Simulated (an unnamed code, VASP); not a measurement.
## Cross-check of GaAs between VASP and the unnamed code

Aim: how closely do two programs agree when they are given the same cell, functional and k mesh? The cell is taken from a series of runs on this material, whose earlier steps may have relaxed, scaled, displaced or heated it; both programs get it as it stands.

Program: the unnamed code. Level of theory: plane waves, with VASP 6.6.1 beside it; PBE. Results are calculated unless marked as measured.

## (1) The structure

It takes space group R3m (No. 160, trigonal). The conventional cell has a = 4.144 Å, b = 4.144 Å, c = 9.873 Å, α = 90.00°, β = 90.00°, γ = 120.00°. Nearest to Ga lie 4 As at 2.49 to 2.52 Å. Nearest to As lie 4 Ga at 2.49 to 2.52 Å. Farther neighbours are not listed.

## (2) VASP: zone-centre phonons, PBE

Second derivatives magnify differences that forces hide, and they need a tight electronic threshold.

Lines of VASP's logs that name or quote its potential files are left out.

The input, INCAR:

```
SYSTEM = GaAs
PREC = Accurate
ENCUT = 500
EDIFF = 1E-08
NELM = 120
ISMEAR = 0
SIGMA = 0.02
LREAL = .FALSE.
ALGO = Normal
GGA = PE
NBANDS = 15
LORBIT = 11
LWAVE = .FALSE.
LCHARG = .FALSE.
ISIF = 2
IBRION = 8
LASPH = .TRUE.
GGA_COMPAT = .FALSE.
EFERMI = MIDGAP
KPAR = 2
```

The input, POSCAR:

```
GaAs
1.0
   -0.0534821223      2.8769240017      2.8769240017
    2.8769240017     -0.0534821223      2.8769240017
    2.8769240017      2.8769240017     -0.0534821223
Ga As
1 1
Direct
    0.0011451721      0.0011451721      0.0011451721
    0.7488548279      0.7488548279      0.7488548279
```

The input, KPOINTS:

```
Automatic mesh
0
Gamma
12 12 12
0 0 0
```

PAW data sets: Ga_d and As (PBE family, release 64).

On the command line:

```
> mpirun -np 2 vasp_std
```

Numbers of over 12 decimals in the logs are rounded to 6 here.

What it wrote:

```text
[banner, memory and clock lines left out]
running    2 mpi-ranks, on    1 nodes
 distrk:  each k-point on    1 cores,    2 groups
 distr:  one band on    1 cores,    1 groups

 POSCAR found type information on POSCAR GaAs
 POSCAR found :  2 types and       2 ions
 LDA part: xc-table for (Slater+PW92), standard interpolation
 POSCAR, INCAR and KPOINTS ok, starting setup
 FFT: planning ... GRIDC
 FFT: planning ... GRID_SOFT
 FFT: planning ... GRID
 WAVECAR not read
 entering main loop
       N       E                     dE             d eps       ncg     rms          rms(c)
DAV:   1     0.817393077739E+02    0.81739E+02   -0.88404E+03  5774   0.156E+03
DAV:   2    -0.183869605800E+01   -0.83578E+02   -0.80046E+02  6391   0.312E+02
DAV:   3    -0.829903040701E+01   -0.64603E+01   -0.64355E+01  6853   0.689E+01
DAV:   4    -0.840466310649E+01   -0.10563E+00   -0.10561E+00  6850   0.984E+00
DAV:   5    -0.840620076416E+01   -0.15377E-02   -0.15376E-02  7259   0.106E+00    0.267E+00
DAV:   6    -0.827524897499E+01    0.13095E+00   -0.22434E-01  8756   0.775E+00    0.159E+00
DAV:   7    -0.826012200291E+01    0.15127E-01   -0.55793E-02  7097   0.167E+00    0.551E-01
DAV:   8    -0.826104228319E+01   -0.92028E-03   -0.94585E-03  7028   0.113E+00    0.873E-02
DAV:   9    -0.826144969911E+01   -0.40742E-03   -0.95385E-04  6895   0.401E-01    0.541E-02
DAV:  10    -0.826151505774E+01   -0.65359E-04   -0.67209E-05  7232   0.743E-02    0.292E-02
DAV:  11    -0.826157043554E+01   -0.55378E-04   -0.81777E-05  6538   0.681E-02    0.389E-03
DAV:  12    -0.826157089920E+01   -0.46366E-06   -0.14789E-06  7252   0.157E-02    0.155E-03
DAV:  13    -0.826157129769E+01   -0.39849E-06   -0.53300E-07  6825   0.506E-03    0.545E-04
DAV:  14    -0.826157128946E+01    0.82237E-08   -0.16268E-08  6838   0.128E-03
   1 F= -.82615713E+01 E0= -.82615713E+01  d E =-.801241E-10
 Linear response reoptimize wavefunctions to high precision
DAV:   1    -0.826157133044E+01   -0.40974E-07   -0.39955E-09  6776   0.534E-04
DAV:   2    -0.826157133044E+01    0.45475E-12   -0.12040E-10  4746   0.876E-05
 Linear response DOF=           2
 Linear response progress:
  Degree of freedom:   1/  2
       N       E                     dE             d eps       ncg     rms          rms(c)
RMM:   1    -0.164312524849E+00   -0.16431E+00    0.64574E-02 18095   0.787E+00
RMM:   2    -0.163226133594E+00    0.10864E-02   -0.24468E-02 27472   0.133E+00    0.412E-02
RMM:   3    -0.163441455961E+00   -0.21532E-03   -0.34413E-03 28720   0.406E-01    0.259E-02
RMM:   4    -0.163253476224E+00    0.18798E-03   -0.16657E-03 30436   0.188E-01    0.926E-03
RMM:   5    -0.163242386549E+00    0.11090E-04   -0.60034E-05 30095   0.472E-02    0.421E-03
RMM:   6    -0.163254189591E+00   -0.11803E-04   -0.43920E-06 28840   0.192E-02    0.611E-04
RMM:   7    -0.163252214947E+00    0.19746E-05    0.29178E-06 29575   0.809E-03    0.360E-04
RMM:   8    -0.163255903538E+00   -0.36886E-05    0.10552E-06 28956   0.357E-03    0.128E-04
RMM:   9    -0.163257827196E+00   -0.19237E-05    0.95335E-07 29226   0.158E-03    0.336E-05
RMM:  10    -0.163258089172E+00   -0.26198E-06    0.89853E-07 29998   0.761E-04    0.194E-05
RMM:  11    -0.163258557070E+00   -0.46790E-06    0.16345E-07 28094   0.368E-04    0.118E-05
RMM:  12    -0.163258386223E+00    0.17085E-06    0.25506E-07 29392   0.183E-04    0.470E-06
RMM:  13    -0.163258456802E+00   -0.70579E-07    0.83943E-08 30167   0.951E-05    0.317E-06
RMM:  14    -0.163258493220E+00   -0.36418E-07    0.76523E-08 28364   0.587E-05    0.115E-06
RMM:  15    -0.163258518689E+00   -0.25469E-07    0.34987E-08 30746   0.365E-05    0.446E-07
RMM:  16    -0.163258521414E+00   -0.27247E-08    0.23512E-08 24924   0.265E-05    0.202E-07
 first order change of Fermi-energy   0.16864E+01
 force on displaced ion       1 direction 1 :  -7.844  -0.209  -0.209
 Linear response progress:
  Degree of freedom:   2/  2
       N       E                     dE             d eps       ncg     rms          rms(c)
RMM:   1    -0.442837039159E-01   -0.44284E-01    0.64018E-02 31609   0.138E+00
RMM:   2    -0.435555140140E-01    0.72819E-03   -0.35101E-03 25433   0.341E-01    0.764E-02
RMM:   3    -0.435522098921E-01    0.33041E-05   -0.25346E-04 29045   0.110E-01    0.436E-02
RMM:   4    -0.437813238198E-01   -0.22911E-03   -0.39358E-05 28975   0.513E-02    0.418E-03
RMM:   5    -0.437941438801E-01   -0.12820E-04   -0.25336E-06 29327   0.143E-02    0.222E-03
RMM:   6    -0.437839486853E-01    0.10195E-04   -0.84163E-07 27727   0.534E-03    0.469E-04
RMM:   7    -0.437829702542E-01    0.97843E-06   -0.20103E-07 29315   0.193E-03    0.143E-04
RMM:   8    -0.437828409055E-01    0.12935E-06   -0.39063E-08 28380   0.796E-04    0.478E-05
RMM:   9    -0.437827650682E-01    0.75837E-07    0.49296E-09 28759   0.306E-04    0.113E-05
RMM:  10    -0.437826815858E-01    0.83482E-07   -0.55299E-09 28457   0.120E-04    0.464E-06
RMM:  11    -0.437826929209E-01   -0.11335E-07   -0.51649E-09 28506   0.518E-05    0.161E-06
RMM:  12    -0.437826935102E-01   -0.58924E-09   -0.50834E-09 28662   0.243E-05    0.672E-07
 first order change of Fermi-energy  -0.16863E+01
 force on displaced ion       2 direction 1 :  -7.812  -0.213  -0.213
 Linear response finished
```

From OUTCAR (step 2):

```text
ion  position               nearest neighbor table
   1  0.001  0.001  0.001-   2 2.49   2 2.52   2 2.52   2 2.52
   2  0.749  0.749  0.749-   1 2.49   1 2.52   1 2.52   1 2.52

  LATTYP: Found a trigonal (rhomboedric) cell.
 ALAT       =     4.0689364410
 COS(alpha) =     0.4813267927

 Subroutine GETGRP returns: Found  6 space group operations
 (whereof  6 operations were pure point group operations)

The static configuration has the point symmetry C_3v.

 Found    189 irreducible k-points:

   k-points           NKPTS =    189   k-points in BZ     NKDIM =    189   number of bands    NBANDS=     15

   dimension x,y,z NGX =    30 NGY =   30 NGZ =   30
   dimension x,y,z NGXF=    60 NGYF=   60 NGZF=   60

   ENCUT  =  500.0 eV  36.75 Ry    6.06 a.u.   7.42  7.42  7.42*2*pi/ulx,y,z

   NELECT =      18.0000    total number of electrons

 k-points in reciprocal lattice and weights: Automatic mesh
   0.00000000  0.00000000  0.00000000       0.001
   0.08333333  0.00000000  0.00000000       0.003
   0.16666667  0.00000000 -0.00000000       0.003
   0.25000000  0.00000000 -0.00000000       0.003
   0.33333333 -0.00000000 -0.00000000       0.003
   0.41666667  0.00000000 -0.00000000       0.003
   0.50000000  0.00000000 -0.00000000       0.002
   0.08333333  0.08333333 -0.00000000       0.003
   0.16666667  0.08333333 -0.00000000       0.007
[...]
-0.41666667  0.50000000  0.41666667       0.003
   0.50000000  0.50000000  0.50000000       0.001

 average (electrostatic) potential at core
       1 -67.0194       2 -50.9930

  Total       -0.4924670     -0.4924670     -0.4924670      0.2674965      0.2674965      0.2674965
  in kB      -16.1186770    -16.1186770    -16.1186770      8.7552848      8.7552848      8.7552848
  external PRESSURE =     -16.1186770 kB  Pullay stress =       0.0000000 kB

  energy-cutoff  :      500.00
  volume of cell :       48.95
      direct lattice vectors                 reciprocal lattice vectors
    -0.053482122  2.876924002  2.876924002    -0.169023973  0.172225655  0.172225655
     2.876924002 -0.053482122  2.876924002     0.172225655 -0.169023973  0.172225655
     2.876924002  2.876924002 -0.053482122     0.172225655  0.172225655 -0.169023973

 POSITION                                       TOTAL-FORCE (eV/Angst)
 -----------------------------------------------------------------------------------
      0.00653      0.00653      0.00653         0.000615      0.000615      0.000615
      4.26875      4.26875      4.26875        -0.000615     -0.000615     -0.000615
 -----------------------------------------------------------------------------------
    total drift:                                0.000207      0.000207      0.000206

 Eigenvectors and eigenvalues of the dynamical matrix
 ----------------------------------------------------

   1 f  =    7.472253 THz    46.949553 2PiTHz  249.247546 cm-1    30.902743 meV
             X         Y         Z           dx          dy          dz
      0.006528  0.006528  0.006528    -0.415806   -0.415806   -0.415806
      4.268747  4.268747  4.268747     0.400548    0.400548    0.400548

   2 f  =    7.180046 THz    45.113557 2PiTHz  239.500540 cm-1    29.694269 meV
             X         Y         Z           dx          dy          dz
      0.006528  0.006528  0.006528    -0.224280   -0.358859    0.583139
      4.268747  4.268747  4.268747     0.215856    0.345380   -0.561237

   3 f  =    7.180046 THz    45.113557 2PiTHz  239.500540 cm-1    29.694269 meV
             X         Y         Z           dx          dy          dz
      0.006528  0.006528  0.006528     0.543862   -0.466164   -0.077699
      4.268747  4.268747  4.268747    -0.523435    0.448655    0.074781

   4 f/i=    0.005328 THz     0.033475 2PiTHz    0.177711 cm-1     0.022033 meV
             X         Y         Z           dx          dy          dz
      0.006528  0.006528  0.006528     0.400548    0.400548    0.400548
      4.268747  4.268747  4.268747     0.415806    0.415806    0.415806

   5 f/i=    0.008337 THz     0.052385 2PiTHz    0.278103 cm-1     0.034480 meV
             X         Y         Z           dx          dy          dz
      0.006528  0.006528  0.006528    -0.349416    0.560539   -0.211123
      4.268747  4.268747  4.268747    -0.363052    0.582414   -0.219362

   6 f/i=    0.008337 THz     0.052385 2PiTHz    0.278103 cm-1     0.034480 meV
             X         Y         Z           dx          dy          dz
      0.006528  0.006528  0.006528     0.445519    0.079844   -0.525363
      4.268747  4.268747  4.268747     0.462905    0.082960   -0.545865

 ELASTIC MODULI CONTR FROM IONIC RELAXATION (kBar)
 Direction    XX          YY          ZZ          XY          YZ          ZX
 --------------------------------------------------------------------------------
 XX          -1.5124     -1.4644     -1.4644     -7.3595     -9.5308     -7.5819
 YY          -1.4644     -1.5124     -1.4644     -7.5819     -7.3595     -9.5308
 ZZ          -1.4644     -1.4644     -1.5124     -9.5308     -7.5819     -7.3595
 XY          -7.3595     -7.5819     -9.5308   -104.4101    -15.2178    -15.2178
 YZ          -9.5308     -7.3595     -7.5819    -15.2178   -104.4101    -15.2178
 ZX          -7.5819     -9.5308     -7.3595    -15.2178    -15.2178   -104.4101
 --------------------------------------------------------------------------------
```

Energies printed during the response cycles are not total energies of the cell.

## (3) the unnamed code: zone-centre phonons, PBE

The unnamed code runs on its PAW soft_1 files.

The same cell, functional, mesh and smearing now go to the unnamed code, which takes its cutoff from its data sets.

The input, input.yaml:

```yaml
crystal:
  lattice:
    - [-0.0534821223, 2.8769240017, 2.8769240017]
    - [2.8769240017, -0.0534821223, 2.8769240017]
    - [2.8769240017, 2.8769240017, -0.0534821223]
  atoms:
    - { symbol: Ga, position: [0.0011451721, 0.0011451721, 0.0011451721] }
    - { symbol: As, position: [0.7488548279, 0.7488548279, 0.7488548279] }
kpoints:
  mp_grid: { grid: [12, 12, 12] }
hamiltonian:
  xc: pbe
  pseudopotentials: { kind: paw, paw: { folder: soft_1 } }
scf:
  occupations: { method: gaussian, width: 0.02 }
output:
  eigenvalues: true
phonons:
  method: dfpt
```

On the command line:

```
> dft run input.yaml --threads 4 --pin off --max-ram 10240MiB --backend cpu --events-out ev --progress --plain --runs-dir out
```

What it wrote:

```text
Engine: dft, aarch64-unknown-linux-gnu
Pseudopotentials: kind: paw
Pseudopotential: Ga, paw, valence charge 13, recommended cutoff 420 eV (normal), soft_1/Ga.paw
Pseudopotential: As, paw, valence charge 15, recommended cutoff 420 eV (normal), soft_1/As.paw
Functional definition: PBE
  parameter kappa = 0.804
  parameter beta = 0.066725
  exchange = pbe_x(kappa = kappa, mu = beta*pi^2/3)
  correlation = pbe_c(beta = beta)
Crystal: 2 atoms, lattice volume = 48.951 Å³
Basis set: ecut = 420 eV, 941 PW (Γ), exchange–correlation on 60×60×60 points (8 copies of the dense FFT grid, shifted against one another)
Bands: 18, of which v1, the nominal top of the filled ones, is band 14 counted from 1 (13 counted from 0)
Symmetry: 6 space group operations
k-points: 476 of 1728 (irreducible under 2 space group operations, time reversal used)
Non-local potential: Ga, projectors of the file, l = 0: 2, l = 1: 2, l = 2: 3, l = 3: 1
Non-local potential: As, projectors of the file, l = 0: 2, l = 1: 2, l = 2: 3, l = 3: 1
PAW form: soft (Blöchl's): semilocal exchange-correlation on the pseudo side does not see the compensation charge
PAW one-centre angular grid: Ga, 590 points (default); XC on 64 Gauss nodes
PAW one-centre angular grid: As, 590 points (default); XC on 64 Gauss nodes
Initial density: superposition of atomic densities (chi_scale 0.1, normalization cell, long waves kept (reshape's long-wave potential 0.00 eV rms))
Initial wavefunctions: pseudopotential atomic-orbital guess
Functional: x = pbe(κ = 0.804, μ = 0.219515), c = pbe(β = 0.066725)
SCF iter   1: F=—  HF=-8639.937705 eV  |F-HF|=—  |Δ(HF+E_count)|=         —  Δρ=4.09e-2  dr2=4.49e-1  ethr=3.10e-3  ⟨swp⟩=6.0  Hψ=40386  notcnv=0
preconditioner: auto → none  [insulator: Δε(μ)=0.137 eV  Ē_g=15.366 eV  σ=0.020 eV  W_gap=1.00  n_scr=14 (ndim 8)  ℏωp=22.5 eV  f_vac=0.010  D(μ)=0.00/eV (n_scr^D=0)  ε∞_Penn≈3.1]
SCF iter   2: F=—  HF=-8639.870878 eV  |F-HF|=—  |Δ(HF+E_count)|=   6.68e-2  Δρ=1.74e-2  dr2=8.33e-2  ethr=1.60e-3  ⟨swp⟩=2.0  Hψ=14280  notcnv=0
SCF iter   3: F=—  HF=-8639.866594 eV  |F-HF|=—  |Δ(HF+E_count)|=   4.28e-3  Δρ=6.10e-3  dr2=1.24e-2  ethr=2.98e-4  ⟨swp⟩=2.0  Hψ=14758  notcnv=0
SCF iter   4: F=—  HF=-8639.856980 eV  |F-HF|=—  |Δ(HF+E_count)|=   9.61e-3  Δρ=8.28e-4  dr2=1.15e-4  ethr=4.44e-5  ⟨swp⟩=3.0  Hψ=15772  notcnv=0
SCF iter   5: F=—  HF=-8639.857064 eV  |F-HF|=—  |Δ(HF+E_count)|=   8.41e-5  Δρ=2.35e-4  dr2=1.93e-5  ethr=4.12e-7  ⟨swp⟩=2.0  Hψ=15232  notcnv=0
SCF iter   6: F=—  HF=-8639.857067 eV  |F-HF|=—  |Δ(HF+E_count)|=   3.34e-6  Δρ=6.09e-5  dr2=1.28e-6  ethr=6.88e-8  ⟨swp⟩=2.0  Hψ=15232  notcnv=0
SCF iter   7: F=—  HF=-8639.857068 eV  |F-HF|=—  |Δ(HF+E_count)|=   2.42e-7  Δρ=1.11e-5  dr2=4.36e-8  ethr=4.58e-9  ⟨swp⟩=2.0  Hψ=15232  notcnv=0
SCF iter   8: F=—  HF=-8639.857068 eV  |F-HF|=—  |Δ(HF+E_count)|=   6.74e-8  Δρ=2.09e-6  dr2=1.67e-9  ethr=1.56e-10  ⟨swp⟩=2.0  Hψ=15232  notcnv=0
SCF iter   9: F=—  HF=-8639.857068 eV  |F-HF|=—  |Δ(HF+E_count)|=   1.41e-9  Δρ=5.55e-7  dr2=1.31e-10  ethr=5.97e-12  ⟨swp⟩=2.0  Hψ=15232  notcnv=0
SCF iter  10: F=—  HF=-8639.857068 eV  |F-HF|=—  |Δ(HF+E_count)|=  4.86e-10  Δρ=1.19e-7  dr2=1.01e-11  ethr=1.00e-12  ⟨swp⟩=4.0  Hψ=40938  notcnv=0
SCF iter  11: F=-8639.857068 eV  HF=-8639.857068 eV  |F-HF|=0.00e0  |Δ(HF+E_count)|=  1.82e-12  Δρ=3.21e-8  dr2=4.97e-13  ethr=1.00e-12  ⟨swp⟩=5.0  Hψ=33163  notcnv=0
SCF 1 converged in 11 iterations: F = -8639.857068 eV  dr2 = 4.97e-13
  greatest PAW one-centre occupation: 0.999 electrons in one spin orbital (limit 2), on the As atom at site 1 (counted from 0), in its partial waves of l = 2
DFPT response loops at Γ: preconditioner auto → none (the input reference at scf.mixing.eps_inf says where Resta's filter doesn't serve); β = 0.50; Broyden in place of MSR1
SCF converged after 11 iterations
Free energy (F): -8639.857068 eV
Harris-Foulkes:  -8639.857068 eV  (|F-HF|=0.00e0)
Internal energy: -8639.857068 eV  (E = F + TS)
E sigma→0 (E₀):  -8639.857068 eV
Fermi energy:    6.964991 eV
--- Per-component energies (eV) ---
  E_band       = -343.998108
  E_kinetic    = 207.808645
  E_local      = -3773.940883  (includes V_loc(G=0)·N_el)
  E_nonlocal   = -486.635433
  E_hartree    = 2177.982144
  E_xc         = -132.947425
  E_vxc        = -128.661107  (∫ρ·V_xc dr)
  E_paw        = -4004.523772  (= ΣΔE_a)
  E_vpaw       = -518.533409  (= ΣTr[D̂ρ^β])
  E_aug_tail   = -0.000197  (compensation charges beyond the density's cutoff)
  E_ewald      = -2627.600146
  E_smearing   = -0.000000  (= −TS)
  E_closure    = 0.000000  (closes the sum)
  Σ components = -8639.857068   (vs F -8639.857068, Δ=0.00e0)
--- Band table (eV; the first three rows and the last of 476) ---
  k-point 0: bands = [... 10 lower, -5.2814, 6.7916, 6.8447, 6.8447, 7.0344, 10.5232, 10.5232, 10.8237]
  k-point 1: bands = [... 10 lower, -5.2101, 5.5218, 6.7512, 6.8907, 7.8614, 10.6652, 10.6734, 10.9447]
  k-point 2: bands = [... 10 lower, -5.0026, 4.1576, 6.5280, 6.6528, 8.2437, 11.0231, 11.1826, 11.3881]
  k-point 475: bands = [... 10 lower, -3.6570, 0.7159, 5.7572, 5.7572, 7.4555, 11.3940, 11.3940, 14.4272]
--- Phonons (Γ-DFPT): 2 representative perturbations + reference, on 476 of 1728 k-points (Σ response iterations 6) ---
  k mesh reduced under 2 symmetry operations, with k and −k counted as one. Each operation leaves every solved perturbation unchanged. A smaller set is not used because it would not reduce the number of displacements times k-points to solve
  ASR residual: 3.127e-5 → 0.000e0 eV/Å²; symmetrization residual: 9.915e-7 eV/Å²
  ASR residual per site (eV/Å²): 3.13e-5 2.31e-5
  Γ frequencies (cm⁻¹): 0.00 0.00 0.00 238.23 238.23 248.19
  non-analytic LO–TO correction: not included (Born effective charges unavailable; polar crystals: no LO–TO splitting at Γ)
```

Elapsed: 40 s, on 4 threads of Arm Neoverse V1, shared host; peak memory 1.5 GiB.

The column dr2 measures how far the density is from self-consistency, as an energy; F and HF (Harris–Foulkes) agree once it is small.

## (4) Side by side

Known differences besides the potentials themselves: the data sets hold 28 valence electrons in the unnamed code (on its PAW soft_1 files) and 18 in VASP; the cutoff is 420 eV in the unnamed code and 500 eV in VASP. Total energies have different zeros and are not compared.

Compared:

| quantity | unnamed code | VASP | difference |
| --- | --- | --- | --- |
| optical mode 1 to 2 (cm⁻¹) | 238.2 | 239.5 | -0.53 % |
| optical mode 3 (cm⁻¹) | 248.2 | 249.2 | -0.42 % |

Modes are paired by rising frequency, not by their patterns, so a pair may set unlike modes beside each other; they are those without the splitting of longitudinal modes.

## (5) What came out

| Quantity | Value |
| --- | --- |
| r.m.s. difference of the optical zone-centre modes, each program's sorted by frequency (zone-centre phonons, PBE) | 1.2 cm⁻¹ |
| difference in optical mode 1 to 2 (zone-centre phonons, PBE) | -0.5 % |

The r.m.s. difference of the optical zone-centre modes, each program's sorted by frequency is 1.2 cm⁻¹ (zone-centre phonons, PBE). The data sets hold unlike numbers of valence electrons (28 in the unnamed code and 18 in VASP), so part of the differences may come from the potentials. Among the rows given in per cent, the largest difference of the zone-centre phonons, PBE pair is in optical mode 1 to 2, -0.5 %. How closely two codes agree says nothing of how well the functional describes the real material.

[Lines on the potential files, build, host, timing and source positions are cut from VASP's logs without a mark.]

[Logs are printed without paths, hosts, clocks, repeated set-up lines and the standing remarks that a program may print on its own settings, such as how far it seeks lower states.]

[Hosts, paths, dates, database ids (printed as entryN), source tags and the programs' standing remarks are cut or masked in the printed files.]

[VASP runs that did not converge can be left out without a line of their own.]
